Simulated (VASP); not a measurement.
# La2Ni2I (P-6m2) in VASP: further runs

The runs below take La2Ni2I through single point, relaxation of cell and atoms, with PBEsol.

Program: VASP 6.6.1. These are calculated values, not measurements. Logs are shortened: lines on timing, memory, paths and dates and some standing lists are left out, and cuts for length are marked.

### Step 1. The cell of the first run

It takes space group P-6m2 (No. 187, hexagonal). Conventional cell: a = 4.063 Å, b = 4.063 Å, c = 8.700 Å, α = 90.00°, β = 90.00°, γ = 120.00°. I (site symmetry -6m2) has 6 La at 3.44 Å and 6 I at 4.06 Å and 2 Ni at 4.35 Å within 4.5 Å. La (site symmetry 3m) has 6 Ni at 2.98 Å and 3 I at 3.44 Å and 1 La at 3.67 Å within 3.9 Å. Ni (site symmetry -6m2) has 3 Ni at 2.35 Å and 6 La at 2.98 Å within 3.1 Å. Ni (site symmetry -6m2) has 3 Ni at 2.35 Å and 6 La at 2.98 Å within 3.1 Å.

### Step 2. Single point, PBEsol

INCAR reads:

```
  PREC = Accurate
  ENCUT = 520
  EDIFF = 1E-6
  ISMEAR = 0
  SIGMA = 0.05
  LREAL = F
  LASPH = T
  NELM = 80
  ALGO = Normal
  ISIF = 2
  LWAVE = F
  LCHARG = F
  GGA = PS
  NBANDS = 32
```

KPOINTS reads:

```
Automatic mesh
0
Gamma
  9 9 4
```

POSCAR reads:

```
La2Ni2I
1.0
    4.0631589939      0.0000000028      0.0000000000
   -2.0315794994      3.5187989069      0.0000000000
    0.0000000000      0.0000000000      8.6995400291
I La Ni
1 2 2
Direct
    0.6666666667      0.3333333333      0.5000000000
    0.0000000000      0.0000000000      0.2109438689
    0.0000000000      0.0000000000      0.7890561311
    0.3333333333      0.6666666667      0.0000000000
    0.6666666667      0.3333333333      0.0000000000
```

Potentials or basis: VASP PAW PBE potentials, release 64 (I, La, Ni).

On the command line:

```bash
$ cat potpaw_PBE.64/I/POTCAR potpaw_PBE.64/La/POTCAR potpaw_PBE.64/Ni/POTCAR > POTCAR
$ mpirun -np 1 vasp_std > vasp.out
```

OUTCAR:

```text
PREC = Accurate
   ENCUT = 520
   EDIFF = 1E-6
   ISMEAR = 0
   LREAL = F
   LASPH = T
   NELM = 80
   ISIF = 2
   GGA = PS

 ion  position               nearest neighbor table
   1  0.667  0.333  0.500-   2 3.44   3 3.44   2 3.44   3 3.44   2 3.44   3 3.44
   2  0.000  0.000  0.211-   4 2.98   5 2.98   4 2.98   5 2.98   5 2.98   4 2.98   1 3.44   1 3.44
                             1 3.44   3 3.67
   3  0.000  0.000  0.789-   4 2.98   5 2.98   4 2.98   5 2.98   5 2.98   4 2.98   1 3.44   1 3.44
                             1 3.44   2 3.67
   4  0.333  0.667  0.000-   5 2.35   5 2.35   5 2.35   2 2.98   3 2.98   3 2.98   2 2.98   3 2.98
                             2 2.98
   5  0.667  0.333  0.000-   4 2.35   4 2.35   4 2.35   2 2.98   3 2.98   2 2.98   3 2.98   2 2.98
                             3 2.98

  LATTYP: Found a hexagonal cell.
 ALAT       =     4.0631589939
 C/A-ratio  =     2.1410779254

  Lattice vectors:

 A1 = (   4.0631589939,   0.0000000028,   0.0000000000)
 A2 = (  -2.0315794994,   3.5187989069,   0.0000000000)
 A3 = (   0.0000000000,   0.0000000000,   8.6995400291)

Analysis of symmetry for initial positions (statically):
=====================================================================
 Subroutine PRICEL returns:
 Original cell was already a primitive cell.

 Routine SETGRP: Setting up the symmetry group for a
 hexagonal supercell.

 Subroutine GETGRP returns: Found 12 space group operations
 (whereof 12 operations were pure point group operations)
 out of a pool of 24 trial point group operations.

The static configuration has the point symmetry D_3h.

Analysis of symmetry for dynamics (positions and initial velocities):
=====================================================================
 Subroutine PRICEL returns:
 Original cell was already a primitive cell.

 Routine SETGRP: Setting up the symmetry group for a
 hexagonal supercell.

 Subroutine GETGRP returns: Found 12 space group operations
 (whereof 12 operations were pure point group operations)
 out of a pool of 24 trial point group operations.

The dynamic configuration has the point symmetry D_3h.

 Subroutine INISYM returns: Found 12 space group operations
 (whereof 12 operations are pure point group operations),
 and found     1 'primitive' translations

----------------------------------------------------------------------------------------

                                     Primitive cell

[... 98 lines left out ...]
   EDIFFG = 0.1E-04   stopping-criterion for IOM
   NSW    =      0    number of steps for IOM
   IBRION =     -1    ionic relax: 0-MD 1-quasi-New 2-CG
   NFREE  =      0    steps in history (QN), initial steepest desc. (CG)
   ISIF   =      2    stress and relaxation
   ISYM   =      2    0-nonsym 1-usesym 2-fastsym
   POTIM  = 0.5000    time-step for ionic-motion
   TEBEG  =    0.0;   TEEND  =   0.0 temperature during run
   PSTRESS=    0.0 pullay stress
   NELECT =      49.0000    total number of electrons
   NUPDOWN=      -1.0000    fix difference up-down
   EMIN   =  10.00;   EMAX   =-10.00  energy-range for DOS
   EFERMI =   0.00;   METHOD = LEGACY
   ISMEAR =     0;   SIGMA  =   0.05  broadening in eV -4-tet -1-fermi 0-gaus
   EFERMI_NEDOS =   21; number of points for ismear=-14 and -15
   IALGO  =     38    algorithm
   IMIX   =      4    mixing-type and parameters
     AMIX     =   0.40;   BMIX     =  1.00
     AMIX_MAG =   1.60;   BMIX_MAG =  1.00
  volume/ion in A,a.u.               =      24.88       167.87
  Fermi-wavevector in a.u.,A,eV,Ry     =   1.200113  2.267884 19.596067  1.440270
  Thomas-Fermi vector in A             =   2.335957
   LORBIT       =      0    0 simple, 1 ext, 2 COOP (PROOUT), +10 PAW based schemes
   GGA     = PS    functional components
   LHFCALC =     F    Hartree Fock is set to
   AEXX    =    0.0000 exact exchange contribution
   IVDW    =     0    specifies the selected vdW correction
   LEPSILON=     F    determine dielectric tensor
   LRPA    =     F    only Hartree local field effects (RPA)
 non-spin polarized calculation
 Gauss-broadening in eV      SIGMA  =   0.05
  energy-cutoff  :      520.00
  volume of cell :      124.38
 maximum number of plane-waves:      3375
 NGX is ok and might be reduce to    30
   NGX = 15   NGY = 15   NGZ = 33

 number of electron      48.9999966 magnetization

 Free energy of the ion-electron system (eV)
  ---------------------------------------------------
  ext. energy  EPLUGINS =         0.00000000
  ---------------------------------------------------
  free energy    TOTEN  =       -28.34206688 eV

  energy without entropy =      -28.33918447  energy(sigma->0) =      -28.34062568

 E-fermi :   8.4468     XC(G=0): -10.3645

 val. band max:        8.4388135231   @ k =   0.3333   0.3333   0.2500
 cond. band min:       8.4541045248   @ k =   0.4444   0.1111   0.5000
 fundamental gap:      0.0152910017
 Fermi energy:         8.4467898169

 k-point     1 :       0.0000    0.0000    0.0000
  band No.  band energies     occupation
      1     -24.3371      2.00000
      2     -24.2902      2.00000
      3      -8.7123      2.00000
      4      -7.9599      2.00000
      5      -7.8148      2.00000
      6      -7.8148      2.00000
[... 829 lines left out ...]
     31      10.1805      0.00000
     32      10.2952      0.00000

 [... further k-points ...]

------------------------ aborting loop because EDIFF is reached ----------------------------------------

  FORCE on cell =-STRESS in cart. coord.  units (eV):
  Direction    XX          YY          ZZ          XY          YZ          ZX
  --------------------------------------------------------------------------------------
  -------------------------------------------------------------------------------------
  Total       -0.0034865     -0.0034865     -0.0497386      0.0000000      0.0000000      0.0000000
  in kB       -0.0449109     -0.0449109     -0.6406921      0.0000000      0.0000000      0.0000000
  external PRESSURE =      -0.2435046 kB  Pullay stress =       0.0000000 kB

 VOLUME and BASIS-vectors are now :
 -----------------------------------------------------------------------------
  energy-cutoff  :      520.00
  volume of cell :      124.38
      direct lattice vectors                 reciprocal lattice vectors
     4.063158994  0.000000003  0.000000000     0.246113923  0.142093940  0.000000000
    -2.031579499  3.518798907  0.000000000    -0.000000000  0.284187879  0.000000000
     0.000000000  0.000000000  8.699540029     0.000000000  0.000000000  0.114948606

 POSITION                                       TOTAL-FORCE (eV/Angst)
 -----------------------------------------------------------------------------------
      2.03158      1.17293      4.34977         0.000000     -0.000000      0.000000
      0.00000      0.00000      1.83511        -0.000000      0.000000     -0.006312
      0.00000      0.00000      6.86443        -0.000000      0.000000      0.006312
     -0.00000      2.34587      0.00000        -0.000000      0.000000      0.000000
      2.03158      1.17293      0.00000        -0.000000      0.000000      0.000000
 -----------------------------------------------------------------------------------
    total drift:                               -0.000000      0.000000      0.000000

  FREE ENERGIE OF THE ION-ELECTRON SYSTEM (eV)
  ---------------------------------------------------
  free  energy   TOTEN  =       -28.3420668823 eV

  energy  without entropy=      -28.3391844688  energy(sigma->0) =      -28.34062568
```

stdout:

```text
POSCAR found type information on POSCAR I LaNi
 POSCAR found :  3 types and       5 ions
 scaLAPACK will be used
 -----------------------------------------------------------------------------
|                                                                             |
|                                                                             |
|     You enforced a specific xc type in the INCAR file but a different       |
|     I HOPE YOU KNOW WHAT YOU ARE DOING!                                     |
|                                                                             |
 -----------------------------------------------------------------------------

 LDA part: xc-table for (Slater+PW92), standard interpolation
 POSCAR, INCAR and KPOINTS ok, starting setup
 FFT: planning ... GRIDC
 FFT: planning ... GRID_SOFT
 FFT: planning ... GRID
 WAVECAR not read
 entering main loop
```

Run time: 2.8 min. Hardware: 1 thread of Intel Xeon Platinum 8559C (Emerald Rapids), shared host; peak memory 0.34 GiB.

What came out:

```
Free energy            : -28.3421 eV
Pressure               : 0.0 GPa
Largest force          : 0.006 eV/Å
Band gap on the k mesh : zero (an odd number of electrons rules out a gap without spin polarisation)
```

Forces in eV/Å, atoms in the order of the input:
```
I    0.000  0.000  0.000
La   0.000  0.000 -0.006
La   0.000  0.000  0.006
Ni   0.000  0.000  0.000
Ni   0.000  0.000  0.000
```

Caveat: the PAW data sets were made with another functional, which shifts forces and pressure a little; spin-orbit coupling is left out, which moves the levels of the heavy elements; an odd number of electrons without spin polarisation forces a metal; a magnetic or distorted state may lie lower; the run has no spin polarisation. Spin polarisation is off, so any magnetic state and its effect on volume and gap are missing.

(Part 1 of 2 ends here.)
